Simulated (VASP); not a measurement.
# YZn (Pm-3m) in VASP: a series of runs, part 2 of 2

VASP 6.6.1. Earlier steps stand in the parts before.

## (5) Single point, PBEsol

This run uses another cell than the first one, of 24.25 Å³/atom, 1.075 times its volume.

The input, INCAR:

```
SYSTEM = YZn
PREC = Accurate ; ENCUT = 520
EDIFF = 1E-6 ; ISMEAR = -1
SIGMA = 0.1 ; LREAL = .FALSE.
LASPH = .TRUE. ; NELM = 80
ALGO = Normal ; ISIF = 2
LWAVE = .FALSE. ; LCHARG = .FALSE.
GGA = PS ; NBANDS = 18
```

The input, KPOINTS:

```
Automatic mesh
0
G
  7 7 7
  0 0 0
```

The input, POSCAR:

```
YZn
1.0
    3.6468633138      0.0000000000      0.0000000000
    0.0000000000      3.6468633138      0.0000000000
    0.0000000000      0.0000000000      3.6468633138
Y Zn
1 1
Direct
    0.0000000000      0.0000000000      0.0000000000
    0.5000000000      0.5000000000      0.5000000000
```

Potentials or basis: VASP PAW PBE potentials, release 64 (Y_sv, Zn).

Run with:

```console
cat potpaw_PBE.64/Y_sv/POTCAR potpaw_PBE.64/Zn/POTCAR > POTCAR
mpirun -np 1 vasp_std > vasp.out
```

OUTCAR:

```text
SYSTEM = YZn
   PREC = Accurate
   ENCUT = 520
   EDIFF = 1E-6
   ISMEAR = -1
   LREAL = .FALSE.
   LASPH = .TRUE.
   NELM = 80
   ISIF = 2
   GGA = PS

 ion  position               nearest neighbor table
   1  0.000  0.000  0.000-   2 3.16   2 3.16   2 3.16   2 3.16   2 3.16   2 3.16   2 3.16   2 3.16

   2  0.500  0.500  0.500-   1 3.16   1 3.16   1 3.16   1 3.16   1 3.16   1 3.16   1 3.16   1 3.16

  LATTYP: Found a simple cubic cell.
 ALAT       =     3.6468633138

  Lattice vectors:

 A1 = (   3.6468633138,   0.0000000000,   0.0000000000)
 A2 = (   0.0000000000,   3.6468633138,   0.0000000000)
 A3 = (   0.0000000000,   0.0000000000,   3.6468633138)

Analysis of symmetry for initial positions (statically):
=====================================================================
 Subroutine PRICEL returns:
 Original cell was already a primitive cell.

 Routine SETGRP: Setting up the symmetry group for a
 simple cubic supercell.

 Subroutine GETGRP returns: Found 48 space group operations
 (whereof 48 operations were pure point group operations)
 out of a pool of 48 trial point group operations.

The static configuration has the point symmetry O_h .

Analysis of symmetry for dynamics (positions and initial velocities):
=====================================================================
 Subroutine PRICEL returns:
 Original cell was already a primitive cell.

 Routine SETGRP: Setting up the symmetry group for a
 simple cubic supercell.

 Subroutine GETGRP returns: Found 48 space group operations
 (whereof 48 operations were pure point group operations)
 out of a pool of 48 trial point group operations.

The dynamic configuration has the point symmetry O_h .

 Subroutine INISYM returns: Found 48 space group operations
 (whereof 48 operations are pure point group operations),
 and found     1 'primitive' translations

----------------------------------------------------------------------------------------

                                     Primitive cell

  volume of cell :      48.5019

  direct lattice vectors                    reciprocal lattice vectors
     3.646863314  0.000000000  0.000000000     0.274208248  0.000000000  0.000000000
     0.000000000  3.646863314  0.000000000     0.000000000  0.274208248  0.000000000
     0.000000000  0.000000000  3.646863314     0.000000000  0.000000000  0.274208248

  length of vectors
     3.646863314  3.646863314  3.646863314     0.274208248  0.274208248  0.274208248

  position of ions in fractional coordinates (direct lattice)
     0.000000000  0.000000000  0.000000000
     0.500000000  0.500000000  0.500000000

  ion indices of the primitive-cell ions
   primitive index   ion index
                 1           1
                 2           2

----------------------------------------------------------------------------------------

 KPOINTS: Automatic mesh

Automatic generation of k-mesh.
 Grid dimensions read from file:
 generate k-points for:    7    7    7

 Generating k-lattice:

  Cartesian coordinates                     Fractional coordinates (reciprocal lattice)
     0.039172607  0.000000000  0.000000000     0.142857143  0.000000000  0.000000000
     0.000000000  0.039172607  0.000000000     0.000000000  0.142857143  0.000000000
     0.000000000  0.000000000  0.039172607     0.000000000  0.000000000  0.142857143

  Length of vectors
     0.039172607  0.039172607  0.039172607

  Shift w.r.t. Gamma in fractional coordinates (k-lattice)
     0.000000000  0.000000000  0.000000000

 Subroutine IBZKPT returns following result:
 ===========================================

 Found     20 irreducible k-points:

 Following reciprocal coordinates:
            Coordinates               Weight
  0.000000  0.000000  0.000000      1.000000
  0.142857  0.000000  0.000000      6.000000
  0.285714  0.000000  0.000000      6.000000
  0.428571  0.000000  0.000000      6.000000
  0.142857  0.142857  0.000000     12.000000
  0.285714  0.142857  0.000000     24.000000
[... 12 lines left out ...]
  0.428571  0.428571  0.285714     24.000000
  0.428571  0.428571  0.428571      8.000000
   k-points           NKPTS =     20   k-points in BZ     NKDIM =     20   number of bands    NBANDS=     18
   number of dos      NEDOS =    301   number of ions     NIONS =      2
   total plane-waves  NPLWV =  21952
   dimension x,y,z NGX =    28 NGY =   28 NGZ =   28
   dimension x,y,z NGXF=    56 NGYF=   56 NGZF=   56
   ions per type =               1   1
   NGX,Y,Z   is equivalent  to a cutoff of  12.76, 12.76, 12.76 a.u.
   NGXF,Y,Z  is equivalent  to a cutoff of  25.53, 25.53, 25.53 a.u.
 SYSTEM =  YZn
   PREC   = accura    normal or accurate (medium, high low for compatibility)
   ISTART =      0    job   : 0-new  1-cont  2-samecut
   ICHARG =      2    charge: 1-file 2-atom 10-const
   ISPIN  =      1    spin polarized calculation?
   LNONCOLLINEAR =      F non collinear calculations
   LSORBIT =      F    spin-orbit coupling
   LASPH  =      T    aspherical Exc in radial PAW
   ENCUT  =  520.0 eV  38.22 Ry    6.18 a.u.   6.78  6.78  6.78*2*pi/ulx,y,z
   NELM   =     80;   NELMIN=  2; NELMDL= -5     # of ELM steps
   EDIFF  = 0.1E-05   stopping-criterion for ELM
   LREAL  =      F    real-space projection
   EDIFFG = 0.1E-04   stopping-criterion for IOM
   NSW    =      0    number of steps for IOM
   IBRION =     -1    ionic relax: 0-MD 1-quasi-New 2-CG
   NFREE  =      0    steps in history (QN), initial steepest desc. (CG)
   ISIF   =      2    stress and relaxation
   ISYM   =      2    0-nonsym 1-usesym 2-fastsym
   POTIM  = 0.5000    time-step for ionic-motion
   TEBEG  =    0.0;   TEEND  =   0.0 temperature during run
   PSTRESS=    0.0 pullay stress
   NELECT =      23.0000    total number of electrons
   NUPDOWN=      -1.0000    fix difference up-down
   EMIN   =  10.00;   EMAX   =-10.00  energy-range for DOS
   EFERMI =   0.00;   METHOD = LEGACY
   ISMEAR =    -1;   SIGMA  =   0.10  broadening in eV -4-tet -1-fermi 0-gaus
   EFERMI_NEDOS =   21; number of points for ismear=-14 and -15
   IALGO  =     38    algorithm
   IMIX   =      4    mixing-type and parameters
     AMIX     =   0.40;   BMIX     =  1.00
     AMIX_MAG =   1.60;   BMIX_MAG =  1.00
  volume/ion in A,a.u.               =      24.25       163.65
  Fermi-wavevector in a.u.,A,eV,Ry     =   1.276629  2.412479 22.174517  1.629781
  Thomas-Fermi vector in A             =   2.409274
   LORBIT       =      0    0 simple, 1 ext, 2 COOP (PROOUT), +10 PAW based schemes
   GGA     = PS    functional components
   LHFCALC =     F    Hartree Fock is set to
   AEXX    =    0.0000 exact exchange contribution
   IVDW    =     0    specifies the selected vdW correction
   LEPSILON=     F    determine dielectric tensor
   LRPA    =     F    only Hartree local field effects (RPA)
 non-spin polarized calculation
  energy-cutoff  :      520.00
  volume of cell :       48.50
 maximum number of plane-waves:      1328
 NGX is ok and might be reduce to    28
   NGX = 13   NGY = 13   NGZ = 13

 number of electron      22.9999970 magnetization

 Free energy of the ion-electron system (eV)
  ---------------------------------------------------
  ext. energy  EPLUGINS =         0.00000000
  ---------------------------------------------------
  free energy    TOTEN  =        -9.07647201 eV

  energy without entropy =       -9.01171719  energy(sigma->0) =       -9.04409460

 E-fermi :   2.7165     XC(G=0): -10.2090

 val. band max:        2.7125566742   @ k =   0.0000   0.0000   0.0000
 cond. band min:       2.7623776887   @ k =   0.1429   0.1429   0.1429
 fundamental gap:      0.0498210145
 Fermi energy:         2.7164606439

 k-point     1 :       0.0000    0.0000    0.0000
  band No.  band energies     occupation
      1     -40.1009      2.00000
      2     -19.9783      2.00000
      3     -19.9783      2.00000
      4     -19.9783      2.00000
      5      -4.2271      2.00000
      6      -4.2271      2.00000
[... 10 lines left out ...]
     17       7.1779      0.00000
     18       7.1779      0.00000
[... 379 lines left out ...]
 k-point    20 :       0.4286    0.4286    0.4286
  band No.  band energies     occupation
      1     -40.0507      2.00000
      2     -20.1710      2.00000
      3     -20.1695      2.00000
      4     -20.1695      2.00000
      5      -4.1678      2.00000
      6      -4.1541      2.00000
[... 10 lines left out ...]
     17       8.9334      0.00000
     18       8.9334      0.00000

------------------------ aborting loop because EDIFF is reached ----------------------------------------

  FORCE on cell =-STRESS in cart. coord.  units (eV):
  Direction    XX          YY          ZZ          XY          YZ          ZX
  --------------------------------------------------------------------------------------
  -------------------------------------------------------------------------------------
  Total       -1.7391458     -1.7391458     -1.7391458     -0.0000000      0.0000000     -0.0000000
  in kB      -57.4497457    -57.4497457    -57.4497457     -0.0000000      0.0000000     -0.0000000
  external PRESSURE =     -57.4497457 kB  Pullay stress =       0.0000000 kB

 VOLUME and BASIS-vectors are now :
 -----------------------------------------------------------------------------
  energy-cutoff  :      520.00
  volume of cell :       48.50
      direct lattice vectors                 reciprocal lattice vectors
     3.646863314  0.000000000  0.000000000     0.274208248  0.000000000  0.000000000
     0.000000000  3.646863314  0.000000000     0.000000000  0.274208248  0.000000000
     0.000000000  0.000000000  3.646863314     0.000000000  0.000000000  0.274208248

 POSITION                                       TOTAL-FORCE (eV/Angst)
 -----------------------------------------------------------------------------------
      0.00000      0.00000      0.00000         0.000000      0.000000      0.000000
      1.82343      1.82343      1.82343         0.000000      0.000000      0.000000
 -----------------------------------------------------------------------------------
    total drift:                                0.000000      0.000000      0.000000

  FREE ENERGIE OF THE ION-ELECTRON SYSTEM (eV)
  ---------------------------------------------------
  free  energy   TOTEN  =        -9.0764720079 eV

  energy  without entropy=       -9.0117171915  energy(sigma->0) =       -9.04409460
```

OSZICAR:

```text
N       E                     dE             d eps       ncg     rms          rms(c)
DAV:   1     0.118454237289E+03    0.11845E+03   -0.11659E+04   720   0.147E+03
DAV:   2    -0.358137718915E+01   -0.12204E+03   -0.11880E+03   754   0.318E+02
DAV:   3    -0.948244931506E+01   -0.59011E+01   -0.58252E+01   952   0.658E+01
DAV:   4    -0.960393634846E+01   -0.12149E+00   -0.12113E+00   954   0.747E+00
DAV:   5    -0.960580880281E+01   -0.18725E-02   -0.18710E-02   940   0.716E-01    0.262E+01
DAV:   6    -0.915177496173E+01    0.45403E+00   -0.10955E+00   906   0.129E+01    0.162E+01
DAV:   7    -0.909740370767E+01    0.54371E-01   -0.65061E-01   974   0.549E+00    0.341E+00
DAV:   8    -0.908045849508E+01    0.16945E-01   -0.99107E-02   930   0.347E+00    0.765E-01
DAV:   9    -0.907655438512E+01    0.39041E-02   -0.27882E-02   792   0.133E+00    0.143E-01
DAV:  10    -0.907648199791E+01    0.72387E-04   -0.17779E-03   780   0.248E-01    0.512E-02
DAV:  11    -0.907647104244E+01    0.10955E-04   -0.13057E-04   988   0.787E-02    0.240E-02
DAV:  12    -0.907647200786E+01   -0.96542E-06   -0.41050E-06   754   0.156E-02
   1 F= -.90764720E+01 E0= -.90440946E+01  d E =-.647548E-01
```

Wall time 8.4 s (1 thread of Intel Xeon Platinum 8559C (Emerald Rapids), shared host); peak memory 0.18 GiB.

Results:

```yaml
Free_energy: -9.0765 eV
Pressure: -5.7 GPa
```

Caveat: the PAW data sets were made with another functional, which shifts forces and pressure a little.

## (6) Single point, PBEsol

This run uses another cell than the first one, of 24.81 Å³/atom, 1.100 times its volume.

The input, INCAR:

```
SYSTEM = YZn
ALGO = Normal
EDIFF = 1E-6
ENCUT = 520
GGA = PS
ISIF = 2
ISMEAR = -1
LASPH = .True.
LCHARG = .True.
LELF = .True.
LREAL = .False.
LVHAR = .True.
LWAVE = .False.
NBANDS = 18
NELM = 60
PREC = Accurate
SIGMA = 0.1
```

The input, KPOINTS:

```
k-points
0
Gamma
  7 7 7
  0 0 0
```

The input, POSCAR:

```
YZn
1.0
    3.6749172110      0.0000000000      0.0000000000
    0.0000000000      3.6749172110      0.0000000000
    0.0000000000      0.0000000000      3.6749172110
Y Zn
1 1
Direct
    0.0000000000      0.0000000000      0.0000000000
    0.5000000000      0.5000000000      0.5000000000
```

Potentials or basis: VASP PAW PBE potentials, release 64 (Y_sv, Zn).

Run with:

```console
cat potpaw_PBE.64/Y_sv/POTCAR potpaw_PBE.64/Zn/POTCAR > POTCAR
mpirun -np 1 vasp_std > vasp.out
```

Wall time 9.8 s (1 thread of Intel Xeon Platinum 8559C (Emerald Rapids), shared host); peak memory 0.17 GiB.

It converged, with:

| Property | Result |
| --- | --- |
| Free energy | -9.0329 eV |
| Pressure | -6.6 GPa |

Levels at points of the mesh, in eV from the Fermi level:
```tsv
k point	band 8	band 9	band 10	band 11	band 12	band 13	band 14	band 15
(0.00, 0.00, 0.00)	-6.76	-6.76	-6.72	0.00	0.00	3.89	3.89	3.89
```

Caveat: the PAW data sets were made with another functional, which shifts forces and pressure a little.

## (7) The runs side by side

```tsv
cell	gap on the mesh (eV)	pressure (GPa)
a = 3.560 Å, 2 atoms	none	-2.1
a = 3.589 Å, 2 atoms	none	-3.5
a = 3.618 Å, 2 atoms	none	-4.7
a = 3.647 Å, 2 atoms	none	-5.7
a = 3.675 Å, 2 atoms	none	-6.6
```

Alike in all rows: task single point; level PBEsol; potentials or basis VASP PAW PBE potentials, release 64 (Y_sv, Zn); no spin polarisation; k mesh 7 × 7 × 7; cutoff (eV) 520; smearing fermi-dirac 0.1 eV.

Caveats: the PAW data sets were made with another functional, which shifts forces and pressure a little.

Absolute energies hang on the potentials; compare differences alone.
